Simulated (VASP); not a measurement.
# Converging a slab model of the (1 1 0) face of Rb (space group 229), part 2 of 4

How far does the level below the vacuum of the (1 1 0) face of Rb (space group 229) depend on the numerical settings, and how far on the functional?

VASP 6.6.1, plane waves and PAW; the level of theory is named at each step.

So far, highest filled level below the vacuum (eV): step 2 (the base run) 2.27; step 3 (another mesh, mesh points along a 3, k-mesh 3×3×1) 2.34.

### 4. Another mesh, mesh points along a 6, k-mesh 6×6×1

Level of this step: PBEsol; plane waves and PAW (Rb_pv) (VASP).

INCAR

```
SYSTEM = Rb
PREC = Normal
ENCUT = 350
EDIFF = 1E-06
NELM = 120
ISMEAR = 0
SIGMA = 0.05
LREAL = .FALSE.
ALGO = Normal
GGA = PS
NBANDS = 20
LORBIT = 11
LWAVE = .FALSE.
LCHARG = .FALSE.
KPAR = 4
IDIPOL = 3
LDIPOL = .TRUE.
DIPOL = 0.5 0.5 0.5
LVHAR = .TRUE.
LVACPOTAV = .TRUE.
```

POSCAR

```
Rb
1.0
    4.8540723882      0.0000000000      0.0000000000
   -6.4720965176      4.5764633361      0.0000000000
    0.0000000000      0.0000000000     27.8900005257
Rb
4
Direct
    0.0000000000      0.0000000000      0.7131588440
    0.0000000000      0.5000000000      0.5710529480
    0.0000000000      0.0000000000      0.4289470520
    0.0000000000      0.5000000000      0.2868411560
```

KPOINTS

```
Automatic mesh
0
Gamma
6 6 1
0 0 0
```

The projector-augmented-wave data sets are Rb_pv (PBE family, release 64).

The run is started by

```sh
$ mpirun -np 4 vasp_std
```

What it wrote:

```text
[banner, memory and clock lines left out]
running    4 mpi-ranks, on    1 nodes
[...]
[... a notice as in an earlier step ...]

 LDA part: xc-table for (Slater+PW92), standard interpolation
 POSCAR, INCAR and KPOINTS ok, starting setup
[...]
entering main loop
       N       E                     dE             d eps       ncg     rms          rms(c)
DAV:   1     0.403481765894E+02    0.40348E+02   -0.88496E+03   736   0.692E+02
DAV:   2    -0.285718496512E+01   -0.43205E+02   -0.42108E+02   568   0.120E+02
DAV:   3    -0.383307583693E+01   -0.97589E+00   -0.95920E+00   672   0.148E+01
DAV:   4    -0.386720724520E+01   -0.34131E-01   -0.34076E-01   664   0.196E+00
[...]
DAV:  18    -0.374093347526E+01   -0.91296E-05   -0.15828E-06   428   0.246E-03    0.271E-04
DAV:  19    -0.374093448933E+01   -0.10141E-05   -0.13931E-07   392   0.746E-04    0.155E-04
DAV:  20    -0.374093477892E+01   -0.28959E-06   -0.56701E-08   348   0.410E-04
 [... a notice as in an earlier step ...]

   1 F= -.37409348E+01 E0= -.37387480E+01  d E =-.437358E-02
```

Wall time 29 s (4 MPI ranks of AMD EPYC 7R43, shared host); peak memory 1.3 GiB; 1.9 min of CPU time.

From OUTCAR (step 4):

```text
  Total       -0.4035746     -0.3681277      0.1056730      0.0501294      0.0000000      0.0000000
  in kB       -1.0436373     -0.9519723      0.2732687      0.1296339      0.0000000      0.0000000
  external PRESSURE =      -0.5741136 kB  Pullay stress =       0.0000000 kB

 POSITION                                       TOTAL-FORCE (eV/Angst)
 -----------------------------------------------------------------------------------
      0.00000      0.00000     19.89000         0.000000      0.000000      0.009481
     -3.23605      2.28823     15.92667         0.000000      0.000000     -0.001387
      0.00000      0.00000     11.96333         0.000000      0.000000      0.001387
     -3.23605      2.28823      8.00000         0.000000      0.000000     -0.009481
 -----------------------------------------------------------------------------------
    total drift:                               -0.000000      0.000000      0.000000

  FREE ENERGIE OF THE ION-ELECTRON SYSTEM (eV)
  ---------------------------------------------------
  free  energy   TOTEN  =        -3.7409347789 eV

  energy  without entropy=       -3.7365611952  energy(sigma->0) =       -3.73874799

[... 1 part as in an earlier step ...]

[... 2 further parts left out ...]
[key lines of the parts left out:]
E-fermi :  -1.5978
```

Against the base run its depth below the vacuum changes by +0.08 eV and the energy by +6.6 meV an atom.

### 5. Another mesh, mesh points along a 12, k-mesh 12×12×1

INCAR is that of step 4.

POSCAR is that of step 4.

KPOINTS

```
Automatic mesh
0
Gamma
12 12 1
0 0 0
```

The run is started by

```sh
$ mpirun -np 4 vasp_std
```

What it wrote:

```text
[... set-up lines as in an earlier step ...]
 entering main loop
       N       E                     dE             d eps       ncg     rms          rms(c)
DAV:   1     0.418812455394E+02    0.41881E+02   -0.89084E+03  2480   0.697E+02
DAV:   2    -0.269780221584E+01   -0.44579E+02   -0.43440E+02  1908   0.122E+02
DAV:   3    -0.385213680588E+01   -0.11543E+01   -0.11251E+01  2164   0.152E+01
DAV:   4    -0.389576216321E+01   -0.43625E-01   -0.43539E-01  2256   0.210E+00
[...]
DAV:  18    -0.376096027991E+01   -0.86183E-05   -0.13166E-06  1480   0.227E-03    0.304E-04
DAV:  19    -0.376096175173E+01   -0.14718E-05   -0.23012E-07  1476   0.800E-04    0.261E-04
DAV:  20    -0.376096208881E+01   -0.33708E-06   -0.51775E-08  1184   0.452E-04
 [... a notice as in an earlier step ...]

   1 F= -.37609621E+01 E0= -.37585348E+01  d E =-.485454E-02
```

The job ended after 63 s (4 MPI ranks; peak memory 1.8 GiB; 4.2 min of CPU time).

From OUTCAR (step 5):

```text
  Total       -0.2508547     -0.3364980     -0.1160791     -0.1211179      0.0000000      0.0000000
  in kB       -0.6487062     -0.8701783     -0.3001788     -0.3132089      0.0000000      0.0000000
  external PRESSURE =      -0.6063544 kB  Pullay stress =       0.0000000 kB

 POSITION                                       TOTAL-FORCE (eV/Angst)
 -----------------------------------------------------------------------------------
      0.00000      0.00000     19.89000         0.000000      0.000000     -0.011282
     -3.23605      2.28823     15.92667         0.000000      0.000000      0.004940
      0.00000      0.00000     11.96333         0.000000      0.000000     -0.004940
     -3.23605      2.28823      8.00000         0.000000      0.000000      0.011282
 -----------------------------------------------------------------------------------
    total drift:                               -0.000000      0.000000      0.000000

  FREE ENERGIE OF THE ION-ELECTRON SYSTEM (eV)
  ---------------------------------------------------
  free  energy   TOTEN  =        -3.7609620888 eV

  energy  without entropy=       -3.7561075475  energy(sigma->0) =       -3.75853482

[... 1 part as in an earlier step ...]

[... 2 further parts left out ...]
[key lines of the parts left out:]
E-fermi :  -1.5791
```

Against the base run its depth below the vacuum changes by +0.03 eV and the energy by +1.6 meV an atom.

### 6. Comparing the runs

Times are for 4 MPI ranks of AMD EPYC 7R43, shared host. The runs compared:

```tsv
no.	mesh points along a	highest filled level below the vacuum (eV)	energy at zero smearing (eV)	time	memory (GiB)
1	3	2.344	-3.872	8.2 s	0.57
2	6	2.351	-3.739	29 s	1.3
3	12	2.296	-3.759	63 s	1.8
```

### 7. Another vacuum, vacuum width 5

Too little vacuum lets the faces of neighbouring images overlap, and too much only costs plane waves.

INCAR is that of step 5.

POSCAR

```
Rb
1.0
    4.8540723882      0.0000000000      0.0000000000
   -6.4720965176      4.5764633361      0.0000000000
    0.0000000000      0.0000000000     16.8900005424
Rb
4
Direct
    0.0000000000      0.0000000000      0.8519834269
    0.0000000000      0.5000000000      0.6173278090
    0.0000000000      0.0000000000      0.3826721910
    0.0000000000      0.5000000000      0.1480165731
```

KPOINTS

```
Automatic mesh
0
Gamma
9 9 1
0 0 0
```

The run is started by

```sh
$ mpirun -np 4 vasp_std
```

What it wrote:

```text
[... set-up lines as in an earlier step ...]
 entering main loop
       N       E                     dE             d eps       ncg     rms          rms(c)
DAV:   1     0.661480610826E+02    0.66148E+02   -0.88794E+03  1024   0.749E+02
DAV:   2    -0.251692757268E+01   -0.68665E+02   -0.66512E+02  1108   0.157E+02
DAV:   3    -0.397827228584E+01   -0.14613E+01   -0.14143E+01  1196   0.166E+01
DAV:   4    -0.401460386677E+01   -0.36332E-01   -0.36210E-01  1188   0.182E+00
DAV:   5    -0.401600336620E+01   -0.13995E-02   -0.13992E-02  1268   0.252E-01    0.318E+00
DAV:   6    -0.399996842401E+01    0.16035E-01   -0.99596E-02  1208   0.125E+00    0.191E+00
DAV:   7    -0.400016109934E+01   -0.19268E-03   -0.24388E-02  1124   0.698E-01    0.512E-01
DAV:   8    -0.400051807030E+01   -0.35697E-03   -0.41139E-03  1212   0.232E-01    0.772E-02
DAV:   9    -0.400064285069E+01   -0.12478E-03   -0.62123E-04  1104   0.119E-01    0.226E-02
DAV:  10    -0.400066279448E+01   -0.19944E-04   -0.55054E-05  1228   0.265E-02    0.116E-02
DAV:  11    -0.400067695522E+01   -0.14161E-04   -0.24882E-05  1116   0.258E-02    0.307E-03
DAV:  12    -0.400067724821E+01   -0.29299E-06   -0.25229E-06   932   0.695E-03
 -----------------------------------------------------------------------------
|                                                                             |
|           W    W    AA    RRRRR   N    N  II  N    N   GGGG   !!!           |
|           W    W   A  A   R    R  NN   N  II  NN   N  G    G  !!!           |
|           W    W  A    A  R    R  N N  N  II  N N  N  G       !!!           |
|           W WW W  AAAAAA  RRRRR   N  N N  II  N  N N  G  GGG   !            |
|           WW  WW  A    A  R   R   N   NN  II  N   NN  G    G                |
|           W    W  A    A  R    R  N    N  II  N    N   GGGG   !!!           |
|                                                                             |
|     The minimum charge density times volume of the cell along the axis      |
|     of the dipole correction is larger 1E-1, which could mean that your     |
|     workfunction is not accurate as there is no field free region in        |
|     your cell. Please consider either increasing the size of your cell      |
|     along the dipole correction (vacuum dimension) or perhaps               |
|     increasing the precision of your calculation.                           |
|                                                                             |
 -----------------------------------------------------------------------------

 [... a notice as in an earlier step ...]

   1 F= -.40006772E+01 E0= -.39986236E+01  d E =-.410735E-02
 -----------------------------------------------------------------------------
|                                                                             |
|           W    W    AA    RRRRR   N    N  II  N    N   GGGG   !!!           |
|           W    W   A  A   R    R  NN   N  II  NN   N  G    G  !!!           |
|           W    W  A    A  R    R  N N  N  II  N N  N  G       !!!           |
|           W WW W  AAAAAA  RRRRR   N  N N  II  N  N N  G  GGG   !            |
|           WW  WW  A    A  R   R   N   NN  II  N   NN  G    G                |
|           W    W  A    A  R    R  N    N  II  N    N   GGGG   !!!           |
|                                                                             |
|     The minimum charge density times volume of the cell along the axis      |
|     of the dipole correction is larger 1E-1, which could mean that your     |
|     workfunction is not accurate as there is no field free region in        |
|     your cell. Please consider either increasing the size of your cell      |
|     along the dipole correction (vacuum dimension) or perhaps               |
|     increasing the precision of your calculation.                           |
|                                                                             |
 -----------------------------------------------------------------------------

 [... a notice as in an earlier step ...]
```

Elapsed: 17 s, on 4 MPI ranks; peak memory 1 GiB; 66 s of CPU time.

Parts of OUTCAR (step 7):

```text
   ENCUT  =  350.0 eV  25.72 Ry    5.07 a.u.   7.40 12.09 25.76*2*pi/ulx,y,z

   NELECT =      28.0000    total number of electrons

 E-fermi :  -1.1412

 k-point     1 :       0.0000    0.0000    0.0000
  band No.  band energies     occupation
    ...
     11     -14.0605      2.00000
     12     -14.0605      2.00000
     13      -3.1380      2.00000
     14      -2.5614      2.00000
     15      -2.3948      2.00000
     16      -1.0958      0.19921
     17      -0.5948      0.00000
     18       0.9148      0.00000
     19       1.2004      0.00000
     20       1.4629      0.00000

  Total       -0.1174026     -0.1120781     -0.9015073      0.0075301      0.0000000      0.0000000
  in kB       -0.5013287     -0.4785919     -3.8495851      0.0321547      0.0000000      0.0000000
  external PRESSURE =      -1.6098352 kB  Pullay stress =       0.0000000 kB

 POSITION                                       TOTAL-FORCE (eV/Angst)
 -----------------------------------------------------------------------------------
      0.00000      0.00000     14.39000         0.000000      0.000000      0.076267
     -3.23605      2.28823     10.42667         0.000000      0.000000      0.006871
      0.00000      0.00000      6.46333         0.000000      0.000000     -0.006871
     -3.23605      2.28823      2.50000         0.000000      0.000000     -0.076267
 -----------------------------------------------------------------------------------
    total drift:                               -0.000000      0.000000      0.000000

  FREE ENERGIE OF THE ION-ELECTRON SYSTEM (eV)
  ---------------------------------------------------
  free  energy   TOTEN  =        -4.0006772482 eV

  energy  without entropy=       -3.9965698984  energy(sigma->0) =       -3.99862357

[... 4 parts as in an earlier step ...]

[... 13 further parts left out ...]
```

This step gave:

| Item | Value |
| --- | --- |
| electronic cycles | 12 |
| free energy (TOTEN) | -4.001 eV |
| energy at zero smearing | -3.999 eV |
| Fermi energy | -1.141 eV |

Force by atom:

```tsv
atom	x (eV/Å)	y (eV/Å)	z (eV/Å)	size
Rb1	0.0000	0.0000	0.0763	0.0763
Rb2	0.0000	0.0000	0.0069	0.0069
Rb3	0.0000	0.0000	-0.0069	0.0069
Rb4	0.0000	0.0000	-0.0763	0.0763
```

The program found no flat vacuum in this gap and printed no vacuum level, so no level below the vacuum can be given.

### 8. Another vacuum, vacuum width 8

INCAR is that of step 7.

POSCAR

```
Rb
1.0
    4.8540723882      0.0000000000      0.0000000000
   -6.4720965176      4.5764633361      0.0000000000
    0.0000000000      0.0000000000     19.8900005424
Rb
4
Direct
    0.0000000000      0.0000000000      0.7988939220
    0.0000000000      0.5000000000      0.5996313073
    0.0000000000      0.0000000000      0.4003686927
    0.0000000000      0.5000000000      0.2011060780
```

KPOINTS is that of step 7.

The run is started by

```sh
$ mpirun -np 4 vasp_std
```

What it wrote:

```text
[... set-up lines as in an earlier step ...]
 entering main loop
       N       E                     dE             d eps       ncg     rms          rms(c)
DAV:   1     0.580692385005E+02    0.58069E+02   -0.88862E+03  1184   0.733E+02
DAV:   2    -0.224626679589E+01   -0.60316E+02   -0.58627E+02  1088   0.144E+02
DAV:   3    -0.384918337008E+01   -0.16029E+01   -0.15271E+01  1264   0.165E+01
DAV:   4    -0.389577386301E+01   -0.46590E-01   -0.46465E-01  1204   0.198E+00
[...]
DAV:  14    -0.378889537032E+01   -0.41347E-05   -0.96661E-06   984   0.723E-03    0.155E-03
DAV:  15    -0.378889678020E+01   -0.14099E-05   -0.27865E-06   872   0.376E-03    0.635E-04
DAV:  16    -0.378889699477E+01   -0.21458E-06   -0.43525E-07   940   0.140E-03
 [... a notice as in an earlier step ...]

 [... a notice as in an earlier step ...]

   1 F= -.37888970E+01 E0= -.37871616E+01  d E =-.347073E-02
 [... a notice as in an earlier step ...]

 [... a notice as in an earlier step ...]
```

It took 26 s on 4 MPI ranks; peak memory 1.2 GiB.

Parts of OUTCAR (step 8):

```text
  Total       -0.2249640     -0.2925212     -0.3802150     -0.0955403      0.0000000      0.0000000
  in kB       -0.8157415     -1.0607104     -1.3786968     -0.3464384      0.0000000      0.0000000
  external PRESSURE =      -1.0850496 kB  Pullay stress =       0.0000000 kB

 POSITION                                       TOTAL-FORCE (eV/Angst)
 -----------------------------------------------------------------------------------
      0.00000      0.00000     15.89000         0.000000      0.000000      0.004092
     -3.23605      2.28823     11.92667         0.000000      0.000000      0.010278
      0.00000      0.00000      7.96333         0.000000      0.000000     -0.010278
     -3.23605      2.28823      4.00000         0.000000      0.000000     -0.004092
 -----------------------------------------------------------------------------------
    total drift:                               -0.000000      0.000000      0.000000

  FREE ENERGIE OF THE ION-ELECTRON SYSTEM (eV)
  ---------------------------------------------------
  free  energy   TOTEN  =        -3.7888969948 eV

  energy  without entropy=       -3.7854262623  energy(sigma->0) =       -3.78716163

[... 1 part as in an earlier step ...]

[... 2 further parts left out ...]
[key lines of the parts left out:]
E-fermi :  -1.2906
```

The program found no flat vacuum in this gap and printed no vacuum level, so no level below the vacuum can be given.

### 9. Another vacuum, vacuum width 24

INCAR is that of step 8.

POSCAR

```
Rb
1.0
    4.8540723882      0.0000000000      0.0000000000
   -6.4720965176      4.5764633361      0.0000000000
    0.0000000000      0.0000000000     35.8900005424
Rb
4
Direct
    0.0000000000      0.0000000000      0.6656450315
    0.0000000000      0.5000000000      0.5552150105
    0.0000000000      0.0000000000      0.4447849895
    0.0000000000      0.5000000000      0.3343549685
```

KPOINTS is that of step 8.

The run is started by

```sh
$ mpirun -np 4 vasp_std
```

What it wrote:

```text
[... set-up lines as in an earlier step ...]
 entering main loop
       N       E                     dE             d eps       ncg     rms          rms(c)
DAV:   1     0.348672920138E+02    0.34867E+02   -0.87884E+03  1488   0.670E+02
DAV:   2    -0.297633884188E+01   -0.37844E+02   -0.36783E+02  1112   0.108E+02
DAV:   3    -0.386017119348E+01   -0.88383E+00   -0.86475E+00  1292   0.144E+01
DAV:   4    -0.389410044056E+01   -0.33929E-01   -0.33814E-01  1304   0.192E+00
[...]
DAV:  19    -0.376675877995E+01   -0.23241E-05   -0.14928E-07   880   0.717E-04    0.180E-04
DAV:  20    -0.376676061764E+01   -0.18377E-05   -0.13636E-07   804   0.581E-04    0.120E-04
DAV:  21    -0.376676084222E+01   -0.22458E-06   -0.13060E-08   676   0.217E-04
   1 F= -.37667608E+01 E0= -.37651740E+01  d E =-.317372E-02
```

Run time: 60 s. Hardware: 4 MPI ranks; peak memory 1.9 GiB; 3.9 min of CPU time.

From OUTCAR (step 9):

```text
  Total       -0.2474745     -0.3344985     -0.1395014     -0.1230705      0.0000000      0.0000000
  in kB       -0.4973148     -0.6721946     -0.2803363     -0.2473175      0.0000000      0.0000000
  external PRESSURE =      -0.4832819 kB  Pullay stress =       0.0000000 kB

 POSITION                                       TOTAL-FORCE (eV/Angst)
 -----------------------------------------------------------------------------------
      0.00000      0.00000     23.89000         0.000000      0.000000     -0.013462
     -3.23605      2.28823     19.92667         0.000000      0.000000      0.006358
      0.00000      0.00000     15.96333         0.000000      0.000000     -0.006358
     -3.23605      2.28823     12.00000         0.000000      0.000000      0.013462
 -----------------------------------------------------------------------------------
    total drift:                               -0.000000      0.000000      0.000000

  FREE ENERGIE OF THE ION-ELECTRON SYSTEM (eV)
  ---------------------------------------------------
  free  energy   TOTEN  =        -3.7667608422 eV

  energy  without entropy=       -3.7635871191  energy(sigma->0) =       -3.76517398

[... 1 part as in an earlier step ...]

[... 2 further parts left out ...]
[key lines of the parts left out:]
E-fermi :  -1.7190
```

Against the base run its depth below the vacuum changes by +0.01 eV and the energy by -0.0 meV an atom.

### 10. Comparing the runs

Times are for 4 MPI ranks of AMD EPYC 7R43, shared host. The runs compared:

```tsv
no.	vacuum width	electronic cycles	free energy (TOTEN) (eV)	pressure (GPa)	eigenvalues first band	time	memory (GiB)
1	5	12	-4.001	-0.1610	4	17 s	1.0
2	8	16	-3.789	-0.1085	5	26 s	1.2
3	24	21	-3.767	-0.04833	5	60 s	1.9
```

(Part 2 of 4 ends here.)

[Lines on the potential files, build, host, timing and source positions are cut from VASP's logs without a mark.]

[Logs are printed without paths, hosts, clocks, repeated set-up lines and the standing remarks that a program may print on its own settings, such as how far it seeks lower states.]

[Hosts, paths, dates, database ids (printed as entryN), source tags and the programs' standing remarks are cut or masked in the printed files.]

[Runs that stopped without an error message from VASP are left out.]

[In band tables of VASP the shares of atoms and orbitals are scaled to a sum of 1 inside the atoms' spheres.]
